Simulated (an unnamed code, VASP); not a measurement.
# GaPO4 in two plane-wave programs, part 2 of 2

Wanted: the spread between two codes on one cell, functional and k mesh. The two relaxations start from unlike cells of this crystal (the structure described is the unnamed code's start), so only their ends are compared.

VASP 6.6.1 and the unnamed code.

So far: Set-up; VASP: relaxation of cell and atoms, PBE.

## (3) the unnamed code: relaxation of cell and atoms, PBE

Level of this step: the unnamed code beside VASP: Kohn-Sham DFT, plane waves, PBE (unnamed code).

The unnamed code runs on its default PAW (the set named soft_2) files.

Its own start cell and the same functional, mesh and smearing now go to the unnamed code, which takes its cutoff from its data sets.

input.yaml reads:

```yaml
crystal:
  lattice:
    - [4.899, 0.0, 0.0]
    - [-2.4495, 4.2426584531, 0.0]
    - [0.0, 0.0, 11.034]
  atoms:
    - { symbol: Ga, position: [0.4565, 0.0, 0.3333333333] }
    - { symbol: Ga, position: [0.0, 0.4565, 0.6666666667] }
    - { symbol: Ga, position: [0.5435, 0.5435, 0.0] }
    - { symbol: P, position: [0.4558, 0.0, 0.8333333333] }
    - { symbol: P, position: [0.0, 0.4558, 0.1666666667] }
    - { symbol: P, position: [0.5442, 0.5442, 0.5] }
    - { symbol: O, position: [0.4069, 0.3169, 0.3928] }
    - { symbol: O, position: [0.6831, 0.09, 0.7261333333] }
    - { symbol: O, position: [0.91, 0.5931, 0.0594666667] }
    - { symbol: O, position: [0.3169, 0.4069, 0.6072] }
    - { symbol: O, position: [0.09, 0.6831, 0.2738666667] }
    - { symbol: O, position: [0.5931, 0.91, 0.9405333333] }
    - { symbol: O, position: [0.4087, 0.2714, 0.8723] }
    - { symbol: O, position: [0.7286, 0.1373, 0.2056333333] }
    - { symbol: O, position: [0.8627, 0.5913, 0.5389666667] }
    - { symbol: O, position: [0.2714, 0.4087, 0.1277] }
    - { symbol: O, position: [0.1373, 0.7286, 0.7943666667] }
    - { symbol: O, position: [0.5913, 0.8627, 0.4610333333] }
kpoints:
  mp_grid: { grid: [6, 6, 2] }
hamiltonian:
  xc: pbe
scf:
  occupations: { method: gaussian, width: 0.02 }
output:
  forces: true
  stress: true
  eigenvalues: true
relax:
  adjacent_minimum: "off"
  f_tol: 0.005
  max_steps: 60
  cell: { stress_tol: 0.03 }
```

On the command line:

```
> dft run input.yaml --threads 8 --pin off --max-ram 32768MiB --backend cpu --events-out ev --progress --plain --runs-dir out
```

Numbers of over 12 decimals in the logs are rounded to 6 here.

The log of the run:

```text
Engine: dft, aarch64-unknown-linux-gnu
Pseudopotentials: kind: paw
Pseudopotential: Ga, paw, valence charge 13, recommended cutoff 420 eV (normal), Ga.paw
Pseudopotential: P, paw, valence charge 5, recommended cutoff 420 eV (normal), P.paw
Pseudopotential: O, paw, valence charge 6, recommended cutoff 420 eV (normal), O.paw
Functional definition: PBE
  parameter kappa = 0.804
  parameter beta = 0.066725
  exchange = pbe_x(kappa = kappa, mu = beta*pi^2/3)
  correlation = pbe_c(beta = beta)
Crystal: 18 atoms, lattice volume = 229.339 Å³
Basis set: ecut = 420 eV, 4495 PW (Γ), exchange–correlation on 72×72×150 points (8 copies of the dense FFT grid, shifted against one another)
Bands: 81, of which v1, the nominal top of the filled ones, is band 63 counted from 1 (62 counted from 0)
Symmetry: 6 space group operations
Space group: P3121 (ITA 152), of the structure as read, at distance tolerance 6.1e-5 Å
k-points: 14 of 72 (time reversal used)
Non-local potential: Ga, projectors of the file, l = 0: 2, l = 1: 2, l = 2: 3, l = 3: 1
Non-local potential: P, projectors of the file, l = 0: 2, l = 1: 2, l = 2: 2
Non-local potential: O, projectors of the file, l = 0: 2, l = 1: 2, l = 2: 1
PAW form: soft (Blöchl's): semilocal exchange-correlation on the pseudo side does not see the compensation charge
PAW one-centre angular grid: Ga, 590 points (default); XC on 64 Gauss nodes
PAW one-centre angular grid: P, 110 points (default); XC on 64 Gauss nodes
PAW one-centre angular grid: O, 110 points (default); XC on 64 Gauss nodes
Initial density: superposition of atomic densities (neutral atoms: chi_scale 0, normalization atom), corrected by the library's trained network
Initial wavefunctions: pseudopotential atomic-orbital guess
Functional: x = pbe(κ = 0.804, μ = 0.219515), c = pbe(β = 0.066725)
SCF iter   1: F=—  HF=-20433.085760 eV  |F-HF|=—  |Δ(HF+E_count)|=         —  Δρ=1.40e-3  dr2=1.98e-3  ethr=1.77e-3  ⟨swp⟩=7.2  Hψ=5635  notcnv=0  defer=36
preconditioner: auto → Resta (q_TF=auto, 2.469 Å⁻¹)  ε∞=3.4  [insulator: Δε(μ)=4.842 eV  Ē_g=17.824 eV  σ=0.020 eV  W_gap=1.00  n_scr=50 (ndim 8)  ℏωp=27.5 eV  f_vac=0.151  D(μ)=0.00/eV (n_scr^D=0)  ε∞_Penn≈3.4]
SCF iter   2: F=—  HF=-20433.089327 eV  |F-HF|=—  |Δ(HF+E_count)|=   3.57e-3  Δρ=6.99e-4  dr2=3.38e-4  ethr=1.57e-6  ⟨swp⟩=3.1  Hψ=2496  notcnv=0  defer=170
SCF iter   3: F=—  HF=-20433.090617 eV  |F-HF|=—  |Δ(HF+E_count)|=   1.29e-3  Δρ=2.68e-4  dr2=7.03e-5  ethr=2.68e-7  ⟨swp⟩=2.0  Hψ=1808  notcnv=0  defer=170
SCF iter   4: F=—  HF=-20433.090750 eV  |F-HF|=—  |Δ(HF+E_count)|=   1.33e-4  Δρ=6.41e-5  dr2=6.35e-6  ethr=5.58e-8  ⟨swp⟩=2.1  Hψ=1777  notcnv=0  defer=170
SCF iter   5: F=—  HF=-20433.090752 eV  |F-HF|=—  |Δ(HF+E_count)|=   2.42e-6  Δρ=2.51e-5  dr2=1.15e-6  ethr=5.04e-9  ⟨swp⟩=2.1  Hψ=1684  notcnv=0  defer=170
SCF iter   6: F=—  HF=-20433.090754 eV  |F-HF|=—  |Δ(HF+E_count)|=   1.82e-6  Δρ=8.63e-6  dr2=1.46e-7  ethr=9.15e-10  ⟨swp⟩=2.4  Hψ=1757  notcnv=0  defer=170
SCF iter   7: F=-20433.090754 eV  HF=-20433.090754 eV  |F-HF|=1.32e-9  |Δ(HF+E_count)|=   1.51e-8  Δρ=3.27e-6  dr2=2.26e-8  ethr=7.94e-11  ⟨swp⟩=13.9  Hψ=5799  notcnv=0
SCF 1 converged in 7 iterations: F = -20433.090754 eV  dr2 = 2.26e-8
  greatest PAW one-centre occupation: 0.996 electrons in one spin orbital (limit 2), on the Ga atom at site 1 (counted from 0), in its partial waves of l = 2
relax step   1: F+E_penalty+E_count = -20433.09075427 eV  Δ(F+E_penalty+E_count) = +0.000e0 eV  max|allowed force component| = 9.099e-1 eV/Å  Δτ_max = 0.0000 Å  P = +8.734 GPa  Ω = 229.339 Å³  (7 SCF iters, dr2 threshold 1.00e-7 eV, accepted)
Crystal: 18 atoms, lattice volume = 236.840 Å³
Basis set: ecut = 420 eV, 4615 PW (Γ), exchange–correlation on 72×72×150 points (8 copies of the dense FFT grid, shifted against one another)
Initial density: handed on by an earlier stage of this run
Initial wavefunctions: those handed on with the density
iter 1 solved again at ethr=4.84e-5 eV; its pass at ethr=3.10e-3 eV (dr2=6.09e-2 eV) is discarded
SCF iter   1: F=—  HF=-20433.306624 eV  |F-HF|=—  |Δ(HF+E_count)|=         —  Δρ=5.88e-3  dr2=6.02e-2  ethr=4.84e-5  ⟨swp⟩=6.1  Hψ=5382  notcnv=0
preconditioner: auto → Resta (q_TF=auto, 2.456 Å⁻¹)  ε∞=3.4  [insulator: Δε(μ)=4.596 eV  Ē_g=17.546 eV  σ=0.020 eV  W_gap=1.00  n_scr=50 (ndim 8)  ℏωp=27.1 eV  f_vac=0.171  D(μ)=0.00/eV (n_scr^D=0)  ε∞_Penn≈3.4]
SCF iter   2: F=—  HF=-20433.290490 eV  |F-HF|=—  |Δ(HF+E_count)|=   1.61e-2  Δρ=2.41e-3  dr2=7.87e-3  ethr=4.78e-5  ⟨swp⟩=4.3  Hψ=2174  notcnv=0
SCF iter   3: F=—  HF=-20433.289396 eV  |F-HF|=—  |Δ(HF+E_count)|=   1.09e-3  Δρ=9.85e-4  dr2=1.91e-3  ethr=6.25e-6  ⟨swp⟩=3.0  Hψ=1926  notcnv=0
SCF iter   4: F=—  HF=-20433.289404 eV  |F-HF|=—  |Δ(HF+E_count)|=   8.24e-6  Δρ=1.96e-4  dr2=6.96e-5  ethr=1.52e-6  ⟨swp⟩=2.6  Hψ=2030  notcnv=0
[...]
preconditioner: auto → Resta (q_TF=auto, 2.443 Å⁻¹)  ε∞=3.4  [insulator: Δε(μ)=4.415 eV  Ē_g=17.376 eV  σ=0.020 eV  W_gap=1.00  n_scr=50 (ndim 8)  ℏωp=26.6 eV  f_vac=0.176  D(μ)=0.00/eV (n_scr^D=0)  ε∞_Penn≈3.4]
SCF iter   2: F=—  HF=-20433.409061 eV  |F-HF|=—  |Δ(HF+E_count)|=   1.30e-4  Δρ=3.74e-6  dr2=4.99e-9  ethr=1.42e-11  ⟨swp⟩=4.1  Hψ=2744  notcnv=0
SCF iter   3: F=—  HF=-20433.409061 eV  |F-HF|=—  |Δ(HF+E_count)|=   1.44e-8  Δρ=5.53e-7  dr2=2.62e-10  ethr=3.96e-12  ⟨swp⟩=2.1  Hψ=2023  notcnv=0
SCF iter   4: F=-20433.409061 eV  HF=-20433.409061 eV  |F-HF|=3.64e-12  |Δ(HF+E_count)|=  1.38e-10  Δρ=1.67e-7  dr2=5.34e-11  ethr=1.00e-12  ⟨swp⟩=7.8  Hψ=4943  notcnv=0
SCF 13 converged in 4 iterations: F = -20433.409061 eV  dr2 = 5.34e-11
relax step  13: F+E_penalty+E_count = -20433.40906107 eV  Δ(F+E_penalty+E_count) = -7.648e-4 eV  max|allowed force component| = 3.165e-4 eV/Å  Δτ_max = 0.0000 Å  P = +0.001 GPa  Ω = 244.697 Å³  stress off target by 2.13e-3 GPa  SCF on the basis re-selected at this cell (its energy is not comparable with the rows above)  (4 SCF iters)
basis re-selected at this cell: Δ(F+E_penalty+E_count) = -7.648e-4 eV, ΔP = +0.001 GPa vs the last step (what re-selecting the basis moved, of the pressure what is left beyond the Pulay correction that the steps carried, after the strain that the cell walked since its last selection, with what the two solves' SCF thresholds leave and, on support functions, any second-order correction that the steps lacked; it is no m [...]
SCF converged after 4 iterations
Free energy (F): -20433.409061 eV
Harris-Foulkes:  -20433.409061 eV  (|F-HF|=3.64e-12)
Internal energy: -20433.409061 eV  (E = F + TS)
E sigma→0 (E₀):  -20433.409061 eV
Fermi energy:    4.933611 eV
--- Per-component energies (eV) ---
  E_band       = -690.407307
  E_kinetic    = 2701.316715
  E_local      = -12909.926784  (includes V_loc(G=0)·N_el)
  E_nonlocal   = 1968.438745
  E_hartree    = 5387.595602
  E_xc         = -1273.767884
  E_vxc        = -1482.711912  (∫ρ·V_xc dr)
  E_paw        = -9607.457917  (= ΣΔE_a)
  E_vpaw       = -1742.744729  (= ΣTr[D̂ρ^β])
  E_aug_tail   = 0.029572  (compensation charges beyond the density's cutoff)
  E_ewald      = -6699.637110
  E_smearing   = -0.000000  (= −TS)
  E_closure    = -0.000000  (closes the sum)
  Σ components = -20433.409061   (vs F -20433.409061, Δ=0.00e0)
--- Forces (eV/Å), atoms counted from 1 ---
  atom   1  Ga    -0.00006373     0.00000000    -0.00000000
  atom   2  Ga     0.00003187    -0.00005519    -0.00000000
  atom   3  Ga     0.00003187     0.00005519     0.00000000
  atom   4  P     -0.00003711    -0.00000000    -0.00000000
  atom   5  P      0.00001855    -0.00003214     0.00000000
  atom   6  P      0.00001855     0.00003214    -0.00000000
  atom   7  O      0.00011643    -0.00002417     0.00020409
  atom   8  O     -0.00003728     0.00011292     0.00020409
  atom   9  O     -0.00007915    -0.00008875     0.00020409
  atom  10  O     -0.00007915     0.00008875    -0.00020409
  atom  11  O      0.00011643     0.00002417    -0.00020409
  atom  12  O     -0.00003728    -0.00011292    -0.00020409
  atom  13  O      0.00018174    -0.00026050     0.00002513
  atom  14  O      0.00013473     0.00028764     0.00002513
  atom  15  O     -0.00031647    -0.00002714     0.00002513
  atom  16  O     -0.00031647     0.00002714    -0.00002513
  atom  17  O      0.00018174     0.00026050    -0.00002513
  atom  18  O      0.00013473    -0.00028764    -0.00002513
  max |Σ_I F_I| component: 2.01e-16 eV/Å
--- Stress (GPa, compression-positive) ---
        0.002135      -0.000000       0.000000
       -0.000000       0.002135       0.000000
        0.000000       0.000000      -0.000541
  P = ⅓ Tr σ = 0.0012 GPa (0.012 kbar)
--- Band table (eV; the first three rows and the last of 14) ---
  k-point 0: bands = [... 59 lower, 2.3116, 2.5945, 2.6082, 2.6082, 7.1411, 8.7926, 8.7926, 11.1131, ... 14 higher]
  k-point 1: bands = [... 59 lower, 2.5491, 2.5747, 2.5747, 2.6308, 7.6807, 7.6807, 9.4680, 10.9053, ... 14 higher]
  k-point 2: bands = [... 59 lower, 2.3151, 2.5708, 2.6024, 2.6525, 7.5236, 8.8304, 8.9520, 11.0253, ... 14 higher]
  k-point 13: bands = [... 59 lower, 2.4424, 2.5897, 2.6302, 2.6302, 8.9851, 8.9851, 9.3668, 11.1020, ... 14 higher]
--- Relaxed structure (10 steps of the walk, 10 accepted, 3 SCFs on fresh bases) ---
  F+E_penalty+E_count = -20433.40906107 eV   max|allowed force component| = 3.165e-4 eV/Å   (the final SCF, on the basis selected at the relaxed cell)
  cell:  # Å, volume = 244.6974 Å³
    - [5.009703, 0, -7.783144570709005e-18]
    - [-2.504852, 4.338530, 3.416233541732117e-18]
    - [-1.7529948396327342e-17, -1.2362267090513618e-18, 11.258350]
  atoms:
    - { symbol: Ga, position: [0.460810, 0, 0.333333] }
    - { symbol: Ga, position: [3.0183355277851705e-17, 0.460810, 0.666667] }
    - { symbol: Ga, position: [0.539190, 0.539190, 0] }
    - { symbol: P, position: [0.462233, 0, 0.833333] }
    - { symbol: P, position: [2.8362520531184614e-17, 0.462233, 0.166667] }
    - { symbol: P, position: [0.537767, 0.537767, 0.5] }
    - { symbol: O, position: [0.407272, 0.311305, 0.393857] }
    - { symbol: O, position: [0.688695, 0.095966, 0.727191] }
    - { symbol: O, position: [0.904034, 0.592728, 0.060524] }
    - { symbol: O, position: [0.311305, 0.407272, 0.606143] }
    - { symbol: O, position: [0.095966, 0.688695, 0.272809] }
    - { symbol: O, position: [0.592728, 0.904034, 0.939476] }
    - { symbol: O, position: [0.412277, 0.267467, 0.873695] }
    - { symbol: O, position: [0.732533, 0.144810, 0.207029] }
    - { symbol: O, position: [0.855190, 0.587723, 0.540362] }
    - { symbol: O, position: [0.267467, 0.412277, 0.126305] }
    - { symbol: O, position: [0.144810, 0.732533, 0.792971] }
    - { symbol: O, position: [0.587723, 0.855190, 0.459638] }
```

Wall time 63 s (8 threads of Arm Neoverse V1, shared host); peak memory 1.2 GiB.

In the SCF lines HF is the Harris–Foulkes energy and dr2 the Hartree energy of the density residual, in eV; the loop may stop once dr2 is under the threshold and the program's other checks hold. Hψ counts applications of the Hamiltonian.

## (4) Comparison

Known differences besides the potentials themselves: the cutoff is 420 eV in the unnamed code and 600 eV in VASP; the unnamed code adds a Pulay correction to the stress that steers its cell, VASP none. Total energies have different zeros and are not compared.

The two programs side by side:

```tsv
quantity	unnamed code	VASP	difference
volume (Å³)	244.70	243.59	+0.46 %
edge a after relaxation, in the typed setting (Å)	5.010	5.001	+0.17 %
edge c after relaxation, in the typed setting (Å)	11.258	11.245	+0.11 %
```

## (5) What came out

| Item | Value |
| --- | --- |
| difference in volume (relaxation of cell and atoms, PBE) | 0.46 % |

In words: The difference in volume is 0.46 % (relaxation of cell and atoms, PBE), within the 1.2 % picked in this series as the mark of a large difference, as far as the stopping tolerances let one tell. 2 further pairs of this series are not shown here. How closely two codes agree says nothing of how well the functional describes the real material.

[Lines on the potential files, build, host, timing and source positions are cut from VASP's logs without a mark.]

[Logs are printed without paths, hosts, clocks, repeated set-up lines and the standing remarks that a program may print on its own settings, such as how far it seeks lower states.]

[Hosts, paths, dates, database ids (printed as entryN), source tags and the programs' standing remarks are cut or masked in the printed files.]

[VASP runs that did not converge can be left out without a line of their own.]
